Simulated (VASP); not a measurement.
# Zr4C4O in VASP: single point with PBEsol

Aim: the single point of Zr4C4O with PBEsol.

All numbers are computed with VASP 6.6.1; they aren't measurements. Logs are shortened: lines on timing, memory, paths and dates and some standing lists are left out, and cuts for length are marked.

**1. The cell of the first run**

The cell holds a slab with vacuum, 9 atoms: a = 3.302 Å, b = 3.302 Å, c = 26.004 Å, α = 90.00°, β = 90.00°, γ = 90.00°.

**2. Single point, PBEsol**

INCAR

```
ALGO     = Normal         # electronic algorithm
DIPOL    = 0.5 0.5 0.481
EDIFF    = 1E-6           # SCF threshold, eV
ENCUT    = 520            # plane-wave cutoff, eV
GGA      = PS             # functional
IDIPOL   = 3            
ISIF     = 2              # what is computed and relaxed
ISMEAR   = 0              # smearing method
LASPH    = T              # aspherical terms in the spheres
LCHARG   = F              # write CHGCAR
LDIPOL   = T            
LREAL    = F              # projectors in reciprocal space
LWAVE    = F              # write WAVECAR
NBANDS   = 45             # bands
NELM     = 80             # most SCF steps
PREC     = Accurate       # precision mode
SIGMA    = 0.1            # smearing width, eV
```

KPOINTS

```
k-points
0
Gamma
  9 9 1
```

POSCAR

```
Zr4C4O
1.0
    3.3015289951      0.0000000000      0.0000000000
    0.0000000000      3.3015289951      0.0000000000
    0.0000000000      0.0000000000     26.0036006222
Zr C O
4 4 1
Direct
    0.0000000000      0.0000000000      0.3268778091
    0.5000000000      0.5000000000      0.4166551279
    0.0000000000      0.0000000000      0.5057235849
    0.5000000000      0.5000000000      0.5995791801
    0.5000000000      0.5000000000      0.3268778091
    0.0000000000      0.0000000000      0.4166551279
    0.5000000000      0.5000000000      0.5052015721
    0.0000000000      0.0000000000      0.5881679171
    1.0000000000      0.5000000000      0.6470598401
```

Potentials or basis: VASP PAW PBE potentials, release 64 (Zr_sv, C, O).

The run is started by

```bash
cat potpaw_PBE.64/Zr_sv/POTCAR potpaw_PBE.64/C/POTCAR potpaw_PBE.64/O/POTCAR > POTCAR
mpirun -np 1 vasp_std > vasp.out
```

OUTCAR:

```text
EDIFF = 1E-6
   ENCUT = 520
   GGA = PS
   ISIF = 2
   ISMEAR = 0
   LASPH = T
   LREAL = F
   NELM = 80
   PREC = Accurate

 ion  position               nearest neighbor table
   1  0.000  0.000  0.327-   5 2.33   5 2.33   5 2.33   5 2.33   6 2.33   2 3.30   2 3.30   2 3.30
                             2 3.30
   2  0.500  0.500  0.417-   7 2.30   6 2.33   6 2.33   6 2.33   6 2.33   5 2.33   3 3.29   3 3.29
                             3 3.29   3 3.29   1 3.30   1 3.30   1 3.30   1 3.30
   3  0.000  0.000  0.506-   8 2.14   6 2.32   7 2.33   7 2.33   7 2.33   7 2.33   2 3.29   2 3.29
                             2 3.29   2 3.29   4 3.38   4 3.38   4 3.38   4 3.38
   4  0.500  0.500  0.600-   9 2.06   9 2.06   8 2.35   8 2.35   8 2.35   8 2.35   7 2.45   3 3.38
                             3 3.38   3 3.38   3 3.38
   5  0.500  0.500  0.327-   1 2.33   1 2.33   1 2.33   1 2.33   2 2.33
   6  0.000  0.000  0.417-   3 2.32   2 2.33   2 2.33   2 2.33   2 2.33   1 2.33
   7  0.500  0.500  0.505-   2 2.30   3 2.33   3 2.33   3 2.33   3 2.33   4 2.45
   8  0.000  0.000  0.588-   3 2.14   4 2.35   4 2.35   4 2.35   4 2.35
   9  0.000  0.500  0.647-   4 2.06   4 2.06

  LATTYP: Found a simple tetragonal cell.
 ALAT       =     3.3015289951
 C/A-ratio  =     7.8762296684

  Lattice vectors:

 A1 = (   3.3015289951,   0.0000000000,   0.0000000000)
 A2 = (   0.0000000000,   3.3015289951,   0.0000000000)
 A3 = (   0.0000000000,   0.0000000000,  26.0036006222)

Analysis of symmetry for initial positions (statically):
=====================================================================
 Subroutine PRICEL returns:
 Original cell was already a primitive cell.

 Routine SETGRP: Setting up the symmetry group for a
 simple tetragonal supercell.

 Subroutine GETGRP returns: Found  4 space group operations
 (whereof  4 operations were pure point group operations)
 out of a pool of 16 trial point group operations.

The static configuration has the point symmetry C_2v.

Analysis of symmetry for dynamics (positions and initial velocities):
=====================================================================
 Subroutine PRICEL returns:
 Original cell was already a primitive cell.

 Routine SETGRP: Setting up the symmetry group for a
 simple tetragonal supercell.

 Subroutine GETGRP returns: Found  4 space group operations
 (whereof  4 operations were pure point group operations)
 out of a pool of 16 trial point group operations.

The dynamic configuration has the point symmetry C_2v.

 Subroutine INISYM returns: Found  4 space group operations
 (whereof  4 operations are pure point group operations),
 and found     1 'primitive' translations

----------------------------------------------------------------------------------------

                                     Primitive cell

  volume of cell :     283.4417

  direct lattice vectors                    reciprocal lattice vectors
     3.301528995  0.000000000  0.000000000     0.302889964  0.000000000  0.000000000
     0.000000000  3.301528995  0.000000000     0.000000000  0.302889964  0.000000000
     0.000000000  0.000000000 26.003600622     0.000000000  0.000000000  0.038456213

  length of vectors
     3.301528995  3.301528995 26.003600622     0.302889964  0.302889964  0.038456213

  position of ions in fractional coordinates (direct lattice)
     0.000000000  0.000000000  0.326877809
     0.500000000  0.500000000  0.416655128
     0.000000000  0.000000000  0.505723585
     0.500000000  0.500000000  0.599579180
     0.500000000  0.500000000  0.326877809
     0.000000000  0.000000000  0.416655128
     0.500000000  0.500000000  0.505201572
     0.000000000  0.000000000  0.588167917
     0.000000000  0.500000000  0.647059840

  ion indices of the primitive-cell ions
   primitive index   ion index
                 1           1
                 2           2
                 3           3
                 4           4
                 5           5
                 6           6
                 7           7
                 8           8
                 9           9

----------------------------------------------------------------------------------------

 KPOINTS: k-points

Automatic generation of k-mesh.
 Grid dimensions read from file:
 generate k-points for:    9    9    1

 Generating k-lattice:

  Cartesian coordinates                     Fractional coordinates (reciprocal lattice)
     0.033654440  0.000000000  0.000000000     0.111111111  0.000000000  0.000000000
     0.000000000  0.033654440  0.000000000     0.000000000  0.111111111  0.000000000
     0.000000000  0.000000000  0.038456213     0.000000000  0.000000000  1.000000000

  Length of vectors
     0.033654440  0.033654440  0.038456213

  Shift w.r.t. Gamma in fractional coordinates (k-lattice)
     0.000000000  0.000000000  0.000000000

 Subroutine IBZKPT returns following result:
 ===========================================

 Found     25 irreducible k-points:

 Following reciprocal coordinates:
            Coordinates               Weight
  0.000000  0.000000  0.000000      1.000000
  0.111111  0.000000  0.000000      2.000000
  0.000000  0.111111  0.000000      2.000000
  0.222222  0.000000  0.000000      2.000000
  0.000000  0.222222  0.000000      2.000000
  0.333333  0.000000  0.000000      2.000000
[... 16 lines left out ...]
  0.444444  0.333333  0.000000      4.000000
 -0.333333  0.444444  0.000000      4.000000
   k-points           NKPTS =     25   k-points in BZ     NKDIM =     25   number of bands    NBANDS=     45
   number of dos      NEDOS =    301   number of ions     NIONS =      9
   total plane-waves  NPLWV = 153664
   dimension x,y,z NGX =    28 NGY =   28 NGZ =  196
   dimension x,y,z NGXF=    56 NGYF=   56 NGZF=  392
   ions per type =               4   4   1
   NGX,Y,Z   is equivalent  to a cutoff of  14.10, 14.10, 12.53 a.u.
   NGXF,Y,Z  is equivalent  to a cutoff of  28.20, 28.20, 25.06 a.u.
 SYSTEM =  unknown system
   PREC   = accura    normal or accurate (medium, high low for compatibility)
   ISTART =      0    job   : 0-new  1-cont  2-samecut
   ICHARG =      2    charge: 1-file 2-atom 10-const
   ISPIN  =      1    spin polarized calculation?
   LNONCOLLINEAR =      F non collinear calculations
   LSORBIT =      F    spin-orbit coupling
   LASPH  =      T    aspherical Exc in radial PAW
   ENCUT  =  520.0 eV  38.22 Ry    6.18 a.u.   6.14  6.14 48.35*2*pi/ulx,y,z
   NELM   =     80;   NELMIN=  2; NELMDL= -5     # of ELM steps
   EDIFF  = 0.1E-05   stopping-criterion for ELM
   LREAL  =      F    real-space projection
   EDIFFG = 0.1E-04   stopping-criterion for IOM
   NSW    =      0    number of steps for IOM
   IBRION =     -1    ionic relax: 0-MD 1-quasi-New 2-CG
   NFREE  =      0    steps in history (QN), initial steepest desc. (CG)
   ISIF   =      2    stress and relaxation
   ISYM   =      2    0-nonsym 1-usesym 2-fastsym
   POTIM  = 0.5000    time-step for ionic-motion
   TEBEG  =    0.0;   TEEND  =   0.0 temperature during run
   PSTRESS=    0.0 pullay stress
   NELECT =      70.0000    total number of electrons
   NUPDOWN=      -1.0000    fix difference up-down
   EMIN   =  10.00;   EMAX   =-10.00  energy-range for DOS
   EFERMI =   0.00;   METHOD = LEGACY
   ISMEAR =     0;   SIGMA  =   0.10  broadening in eV -4-tet -1-fermi 0-gaus
   EFERMI_NEDOS =   21; number of points for ismear=-14 and -15
   IALGO  =     38    algorithm
   IMIX   =      4    mixing-type and parameters
     AMIX     =   0.40;   BMIX     =  1.00
     AMIX_MAG =   1.60;   BMIX_MAG =  1.00
  volume/ion in A,a.u.               =      31.49       212.53
  Fermi-wavevector in a.u.,A,eV,Ry     =   1.027116  1.940968 14.353708  1.054968
  Thomas-Fermi vector in A             =   2.161044
   LORBIT       =      0    0 simple, 1 ext, 2 COOP (PROOUT), +10 PAW based schemes
   GGA     = PS    functional components
   LHFCALC =     F    Hartree Fock is set to
   AEXX    =    0.0000 exact exchange contribution
   IVDW    =     0    specifies the selected vdW correction
   LEPSILON=     F    determine dielectric tensor
   LRPA    =     F    only Hartree local field effects (RPA)
 non-spin polarized calculation
 Gauss-broadening in eV      SIGMA  =   0.10
  energy-cutoff  :      520.00
  volume of cell :      283.44
 maximum number of plane-waves:      7710
 NGX is ok and might be reduce to    28
   NGX = 13   NGY = 13   NGZ = 97

 dipolmoment           0.000000      0.000000     -0.267266 electrons x Angstroem

 number of electron      70.0000003 magnetization

 dipolmoment           0.000000      0.000000      0.168212 electrons x Angstroem

 Free energy of the ion-electron system (eV)
  ---------------------------------------------------
  ext. energy  EPLUGINS =         0.00000000
  ---------------------------------------------------
  free energy    TOTEN  =       -85.95672189 eV

  energy without entropy =      -85.94152913  energy(sigma->0) =      -85.94912551

 E-fermi :   0.3917     XC(G=0):  -5.3792

 val. band max:        0.3826788191   @ k =   0.0000   0.4444   0.0000
 cond. band min:       0.4447028933   @ k =   0.3333   0.1111   0.0000
 fundamental gap:      0.0620240742
 Fermi energy:         0.3917043904

 k-point     1 :       0.0000    0.0000    0.0000
  band No.  band energies     occupation
      1     -47.7058      2.00000
      2     -47.6610      2.00000
      3     -47.3710      2.00000
      4     -47.2390      2.00000
      5     -26.1085      2.00000
      6     -26.0397      2.00000
[... 37 lines left out ...]
     44       3.4911      0.00000
     45       3.8136      0.00000
[... 1063 lines left out ...]
      5     -26.2269      2.00000
      6     -26.0496      2.00000
[... 37 lines left out ...]
     44       5.5550      0.00000
     45       5.6801      0.00000

 [... further k-points ...]

------------------------ aborting loop because EDIFF is reached ----------------------------------------

 vacuum level on the upper side and lower side of the slab       (xc-potential included)         1.235        -1.465

  FORCE on cell =-STRESS in cart. coord.  units (eV):
  Direction    XX          YY          ZZ          XY          YZ          ZX
  --------------------------------------------------------------------------------------
  -------------------------------------------------------------------------------------
  Total       -3.3856997      0.5345467     -1.3742611      0.0000000      0.0000000      0.0000000
  in kB      -19.1379446      3.0215690     -7.7681237      0.0000000      0.0000000      0.0000000
  external PRESSURE =      -7.9614998 kB  Pullay stress =       0.0000000 kB

 VOLUME and BASIS-vectors are now :
 -----------------------------------------------------------------------------
  energy-cutoff  :      520.00
  volume of cell :      283.44
      direct lattice vectors                 reciprocal lattice vectors
     3.301528995  0.000000000  0.000000000     0.302889964  0.000000000  0.000000000
     0.000000000  3.301528995  0.000000000     0.000000000  0.302889964  0.000000000
     0.000000000  0.000000000 26.003600622     0.000000000  0.000000000  0.038456213

 POSITION                                       TOTAL-FORCE (eV/Angst)
 -----------------------------------------------------------------------------------
      0.00000      0.00000      8.50000         0.000000      0.000000      1.188899
      1.65076      1.65076     10.83453         0.000000      0.000000      0.217746
      0.00000      0.00000     13.15063         0.000000      0.000000      0.008040
      1.65076      1.65076     15.59122         0.000000      0.000000     -0.042682
      1.65076      1.65076      8.50000         0.000000      0.000000     -0.522515
      0.00000      0.00000     10.83453         0.000000      0.000000     -0.931227
      1.65076      1.65076     13.13706         0.000000      0.000000      0.018195
      0.00000      0.00000     15.29448         0.000000      0.000000     -0.007714
      0.00000      1.65076     16.82589         0.000000      0.000000      0.071258
 -----------------------------------------------------------------------------------
    total drift:                                0.000000      0.000000     -0.000067

  FREE ENERGIE OF THE ION-ELECTRON SYSTEM (eV)
  ---------------------------------------------------
  free  energy   TOTEN  =       -85.9567218866 eV

  energy  without entropy=      -85.9415291333  energy(sigma->0) =      -85.94912551

 vacuum level on the upper side and lower side of the slab         6.968         4.177
```

It took 16 min on 1 thread of Intel Xeon Platinum 8259CL at 2.50GHz (Skylake/Cascade Lake), shared host; peak memory 0.55 GiB.

Results:

| Quantity | Value |
| --- | --- |
| Free energy | -85.9567 eV |
| Largest force | 1.189 eV/Å |
| Band gap on the k mesh | zero (band 35 reaches 0.57 eV, above the bottom of band 36 at 0.17 eV) |

Forces on the atoms (eV/Å):
```
Zr   0.000  0.000  1.189
Zr   0.000  0.000  0.218
Zr   0.000  0.000  0.008
Zr   0.000  0.000 -0.043
C    0.000  0.000 -0.523
C    0.000  0.000 -0.931
C    0.000  0.000  0.018
C    0.000  0.000 -0.008
O    0.000  0.000  0.071
```

Caveat: the PAW data sets were made with another functional, which shifts forces and pressure a little.
